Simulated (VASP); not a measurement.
A run of VASP 6.6.1 is set up as follows.

The input INCAR:

```
  PREC = Accurate
  ENCUT = 520
  EDIFF = 1E-7
  ISMEAR = -1
  SIGMA = 0.05
  LREAL = False
  LASPH = True
  NELM = 100
  ALGO = Normal
  ISIF = 2
  LWAVE = False
  LCHARG = False
  GGA = PS
  NBANDS = 26
```

KPOINTS

```
Automatic mesh
0
Gamma
  7 7 4
```

File POSCAR:

```
CdS
1.0
    4.1228905111      0.0000000000      0.0000000000
   -2.0614452555      3.5705279196      0.0000000000
    0.0000000000      0.0000000000      6.7116347056
Cd S
2 2
Direct
    0.6666666667      0.3333333333      0.4994143616
    0.3333333333      0.6666666667     -0.0005856384
    0.6666666667      0.3333333333      0.8755856384
    0.3333333333      0.6666666667      0.3755856384
```

Potentials or basis: VASP PAW PBE potentials, release 64 (Cd, S).

Run with:

```sh
$ cat potpaw_PBE.64/Cd/POTCAR potpaw_PBE.64/S/POTCAR > POTCAR
$ mpirun -np 1 vasp_std > vasp.out
```

**Question.** What does it give for the band gap on the k mesh?

**Answer.** 1.10 eV.

**Question.** Estimate the largest force.

**Answer.** 0.007 eV/Å.

**Question.** Estimate the pressure.

**Answer.** 0.4 GPa.

Forces in eV/Å, atoms in the order of the input:
```
Cd   0.000  0.000 -0.007
Cd   0.000  0.000 -0.007
S    0.000  0.000  0.007
S    0.000  0.000  0.007
```

Caveat: the PAW data sets were made with another functional, which shifts forces and pressure a little.

**Measured values to compare with.**

“Isotope dependence of band-gap energy”, 2008, arxiv:0807.2152 quotes, for a bulk crystal of CdS: band gap 2.5809 ± 0.0002 eV.

Against the measured gap of CdS, 2.5809 eV (quoted in “Isotope dependence of band-gap energy”, 2008, arxiv:0807.2152), the calculated 1.10 eV is off by -1.48 eV. So large a miss can be the level of theory's own, or it may mean another phase, state or a wrong row. Spin-orbit coupling on Cd is left out. The value is that of PBEsol, without temperature or zero-point motion. Semilocal functionals fall short of measured gaps as a rule.

Time and hardware: the PBEsol single point behind this (4 atoms in its input) took 49 s of wall time on one MPI rank of Intel Xeon Platinum 8259CL (Skylake/Cascade Lake). The host was shared with other jobs.
